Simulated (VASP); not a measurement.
# Dielectric function of NaScSe2, part 3 of 3

Aim: the dielectric function of NaScSe2 for independent particles, and its static limit with local fields. The cell has space group R-3m. The start is a cell from a database of measured crystal structures.

VASP 6.6.1, plane waves and PAW; the level of theory is named at each step.

So far. Step 2 (Ground state): The cell has a gap of 1.29 eV on this mesh. Spin-orbit coupling is left out, which can shift or reorder these edges. Forces of up to 0.083 eV/Å remain in these settings. Step 4 (Static response with local fields): The mean electronic (clamped-ion) dielectric constant is 7.25.

**5. Spectrum at LDA**

This step: LDA; plane waves and PAW (Se, Sc_sv, Na_pv) (VASP 6.6.1).

The spectrum is made again with LDA.

The input, INCAR:

```
SYSTEM = NaScSe2
PREC = Accurate
ENCUT = 400
EDIFF = 1E-07
NELM = 100
ISMEAR = 0
SIGMA = 0.05
LREAL = .FALSE.
ALGO = Normal
GGA = CA
NBANDS = 56
LASPH = .TRUE.
LWAVE = .FALSE.
LCHARG = .FALSE.
KPAR = 4
LOPTICS = .TRUE.
NEDOS = 2000
CSHIFT = 0.15
```

The input, POSCAR:

```
NaScSe2
1.0
    1.9595499654      1.1313467000      6.9026700000
   -1.9595499654      1.1313467000      6.9026700000
    0.0000000000     -2.2626934000      6.9026700000
Se Sc Na
2 1 1
Direct
    0.7604200000      0.7604200000      0.7604200000
    0.2395800000      0.2395800000      0.2395800000
    0.5000000000      0.5000000000      0.5000000000
    0.0000000000      0.0000000000      0.0000000000
```

The input, KPOINTS:

```
Automatic mesh
0
Gamma
9 9 9
0 0 0
```

PAW data sets: Se, Sc_sv and Na_pv (PBE family, release 64).

Command:

```console
$ mpirun -np 4 vasp_std
```

The program printed:

```text
[banner, memory and clock lines left out]
running    4 mpi-ranks, on    1 nodes
 distrk:  each k-point on    1 cores,    4 groups
 distr:  one band on    1 cores,    1 groups

 POSCAR found type information on POSCAR SeScNa
 POSCAR found :  3 types and       4 ions
|                                                                             |
|               ----> ADVICE to this user running VASP <----                  |
|                                                                             |
|     You enforced a specific xc type in the INCAR file but a different       |
|     [... a line on the potential file left out ...]
|     I HOPE YOU KNOW WHAT YOU ARE DOING!                                     |
|                                                                             |

 LDA part: xc-table for (Slater(with rela. corr.)+CA(PZ))
 , standard interpolation
 POSCAR, INCAR and KPOINTS ok, starting setup
 FFT: planning ... GRIDC
 FFT: planning ... GRID_SOFT
 FFT: planning ... GRID
 WAVECAR not read
 entering main loop
       N       E                     dE             d eps       ncg     rms          rms(c)
DAV:   1     0.285191058228E+03    0.28519E+03   -0.95950E+03  9816   0.436E+02
DAV:   2    -0.988817896514E+00   -0.28618E+03   -0.26394E+03  9624   0.181E+02
DAV:   3    -0.250051143277E+02   -0.24016E+02   -0.23408E+02 11248   0.540E+01
DAV:   4    -0.255236194032E+02   -0.51851E+00   -0.51733E+00 11712   0.849E+00
DAV:   5    -0.255335474919E+02   -0.99281E-02   -0.99270E-02 11088   0.126E+00    0.853E+00
DAV:   6    -0.231231377567E+02    0.24104E+01   -0.11434E+00 13528   0.898E+00    0.311E+00
DAV:   7    -0.230305837998E+02    0.92554E-01   -0.18072E-01 13416   0.130E+00    0.183E+00
DAV:   8    -0.230042135215E+02    0.26370E-01   -0.20777E-02 14120   0.670E-01    0.366E-01
DAV:   9    -0.230027892676E+02    0.14243E-02   -0.92715E-03 13992   0.608E-01    0.247E-01
DAV:  10    -0.230019773410E+02    0.81193E-03   -0.34225E-03 12720   0.474E-01    0.155E-01
DAV:  11    -0.230013302205E+02    0.64712E-03   -0.76188E-04 12816   0.217E-01    0.484E-02
DAV:  12    -0.230013209021E+02    0.93184E-05   -0.75137E-05 14344   0.424E-02    0.127E-02
DAV:  13    -0.230013208797E+02    0.22325E-07   -0.27040E-06 14016   0.678E-03    0.466E-03
DAV:  14    -0.230013205226E+02    0.35715E-06   -0.33878E-07 14256   0.333E-03    0.938E-04
DAV:  15    -0.230013205165E+02    0.60759E-08   -0.27821E-08  6872   0.935E-04
   1 F= -.23001321E+02 E0= -.23001321E+02  d E =-.104338E-10
 optical routines
 imaginary and real dielectric function
 recalculating local potential from charge density
 direction            1
 direction            2
 direction            3
```

It took 3.3 min on 4 MPI ranks of Intel Xeon Platinum 8259CL at 2.50GHz (Skylake/Cascade Lake), shared host; peak memory 2.4 GiB; 11 min of CPU time.

OUTCAR, selected parts (step 5):

```text
   NELECT =      30.0000    total number of electrons

 E-fermi :   2.6292

 k-point     1 :       0.0000    0.0000    0.0000
  band No.  band energies     occupation
    ...
     11       0.6544      2.00000
     12       0.6544      2.00000
     13       1.9761      2.00000
     14       2.4288      2.00000
     15       2.4288      2.00000
     16       4.2258      0.00000
     17       4.2258      0.00000
     18       4.4313      0.00000
     19       5.6342      0.00000
     20       6.3375      0.00000
    ...

  Total       -1.9140247     -1.9140247     -1.7662016      0.0000000      0.0000000      0.0000000
  in kB      -33.3993263    -33.3993263    -30.8198448      0.0000000      0.0000000      0.0000000
  external PRESSURE =     -32.5394991 kB  Pullay stress =       0.0000000 kB

 POSITION                                       TOTAL-FORCE (eV/Angst)
 -----------------------------------------------------------------------------------
      0.00000      0.00000     15.74678         0.000000     -0.000000      0.172599
      0.00000      0.00000      4.96123         0.000000      0.000000     -0.172599
      0.00000      0.00000     10.35400        -0.000000      0.000000     -0.000000
      0.00000      0.00000      0.00000         0.000000      0.000000      0.000000
 -----------------------------------------------------------------------------------
    total drift:                               -0.000000     -0.000000     -0.000000

  FREE ENERGIE OF THE ION-ELECTRON SYSTEM (eV)
  ---------------------------------------------------
  free  energy   TOTEN  =       -23.0013205165 eV

  energy  without entropy=      -23.0013205165  energy(sigma->0) =      -23.00132052

 plasma frequency squared (from intraband transitions) (eV^2)
  --------------------------------------------------------------------------------------
       0.000       0.000      -0.000
       0.000       0.000       0.000
       0.000       0.000       0.000

[... 8 parts as in an earlier step ...]

[... 8 further parts left out ...]
```

The PAW data sets were made with PBE, though LDA sets exist; this is a small mismatch.

This step gave:

```
free energy (TOTEN)            : -23.00 eV
Fermi energy                   : 2.629 eV
pressure                       : -3.254 GPa
gap on the k-mesh              : 1.145 eV
least direct gap on the k-mesh : 1.797 eV
```

The imaginary dielectric function has structure finer than the step of the table below, so its rows give means over 1 eV, whole bins alone (the curve runs from 0 to 25.0 eV). Peaks (eV: height): xx 2.4: 11.9, 4.1: 9.75; zz 4.2: 10.2, 7.1: 8.01.

Absorption under the direct gap is the tail of the CSHIFT broadening, and fine structure depends on the mesh. Imaginary dielectric function against photon energy; means over each step:

| photon energy (eV) | xx | zz |
| --- | --- | --- |
| 1 | 0.431 | 0.145 |
| 2 | 6.49 | 1.54 |
| 3 | 7.16 | 4.98 |
| 4 | 8.64 | 7.80 |
| 5 | 7.51 | 7.16 |
| 6 | 4.53 | 6.41 |
| 7 | 4.46 | 6.80 |
| 8 | 4.42 | 3.48 |
| 9 | 3.58 | 2.82 |
| 10 | 2.75 | 2.76 |
| 11 | 2.12 | 2.35 |
| 12 | 1.32 | 1.56 |
| 13 | 0.920 | 0.923 |
| 14 | 0.704 | 0.751 |
| 15 | 0.525 | 0.544 |
| 16 | 0.405 | 0.499 |
| 17 | 0.306 | 0.398 |
| 18 | 0.288 | 0.300 |
| 19 | 0.244 | 0.222 |
| 20 | 0.216 | 0.169 |
| 21 | 0.153 | 0.133 |
| 22 | 0.135 | 0.132 |
| 23 | 0.0986 | 0.103 |
| 24 | 0.0892 | 0.0906 |

Table of real dielectric function by photon energy:

| photon energy (eV) | xx | zz |
| --- | --- | --- |
| 0 | 9.28 | 7.21 |
| 1 | 10.2 | 7.61 |
| 2 | 14.2 | 9.71 |
| 3 | 5.91 | 7.63 |
| 4 | 5.50 | 8.36 |
| 5 | 0.762 | 3.18 |
| 6 | -0.447 | 1.42 |
| 7 | 1.32 | 0.827 |
| 8 | 0.454 | -1.59 |
| 9 | -1.22 | -0.594 |
| 10 | -0.983 | -0.500 |
| 11 | -1.16 | -0.913 |
| 12 | -1.04 | -1.36 |
| 13 | -0.616 | -0.603 |
| 14 | -0.402 | -0.383 |
| 15 | -0.211 | -0.198 |
| 16 | -0.112 | -0.0874 |
| 17 | 0.142 | 0.0356 |
| 18 | 0.205 | 0.120 |
| 19 | 0.330 | 0.267 |
| 20 | 0.359 | 0.367 |
| 21 | 0.459 | 0.471 |
| 22 | 0.528 | 0.548 |
| 23 | 0.606 | 0.600 |
| 24 | 0.667 | 0.665 |

**6. Results**

- PBE, independent particles: eps xx at zero frequency 8.67, centre of weight of eps2 xx, over the range kept, at 6.57 eV, mesh 9×9×9
- LDA, independent particles: eps xx at zero frequency 9.28, centre of weight of eps2 xx, over the range kept, at 6.38 eV, mesh 9×9×9
- PBE, with local fields: eps 8.23, 8.23, 5.27

Local fields, and the bands above those summed, take the mean static value from 8.06 to 7.25. Excitons and quasiparticle shifts are absent, so the onset can't be set against measurement and its shape can differ. Spin-orbit coupling is left out; with Se in the cell it can split or shift band edges, by an amount that depends on which atoms form them and isn't tested here.

[Lines on the potential files, build, host, timing and source positions are cut from VASP's logs without a mark.]

[Logs are printed without paths, hosts, clocks, repeated set-up lines and the standing remarks that a program may print on its own settings, such as how far it seeks lower states.]

[Hosts, paths, dates, database ids (printed as entryN), source tags and the programs' standing remarks are cut or masked in the printed files.]
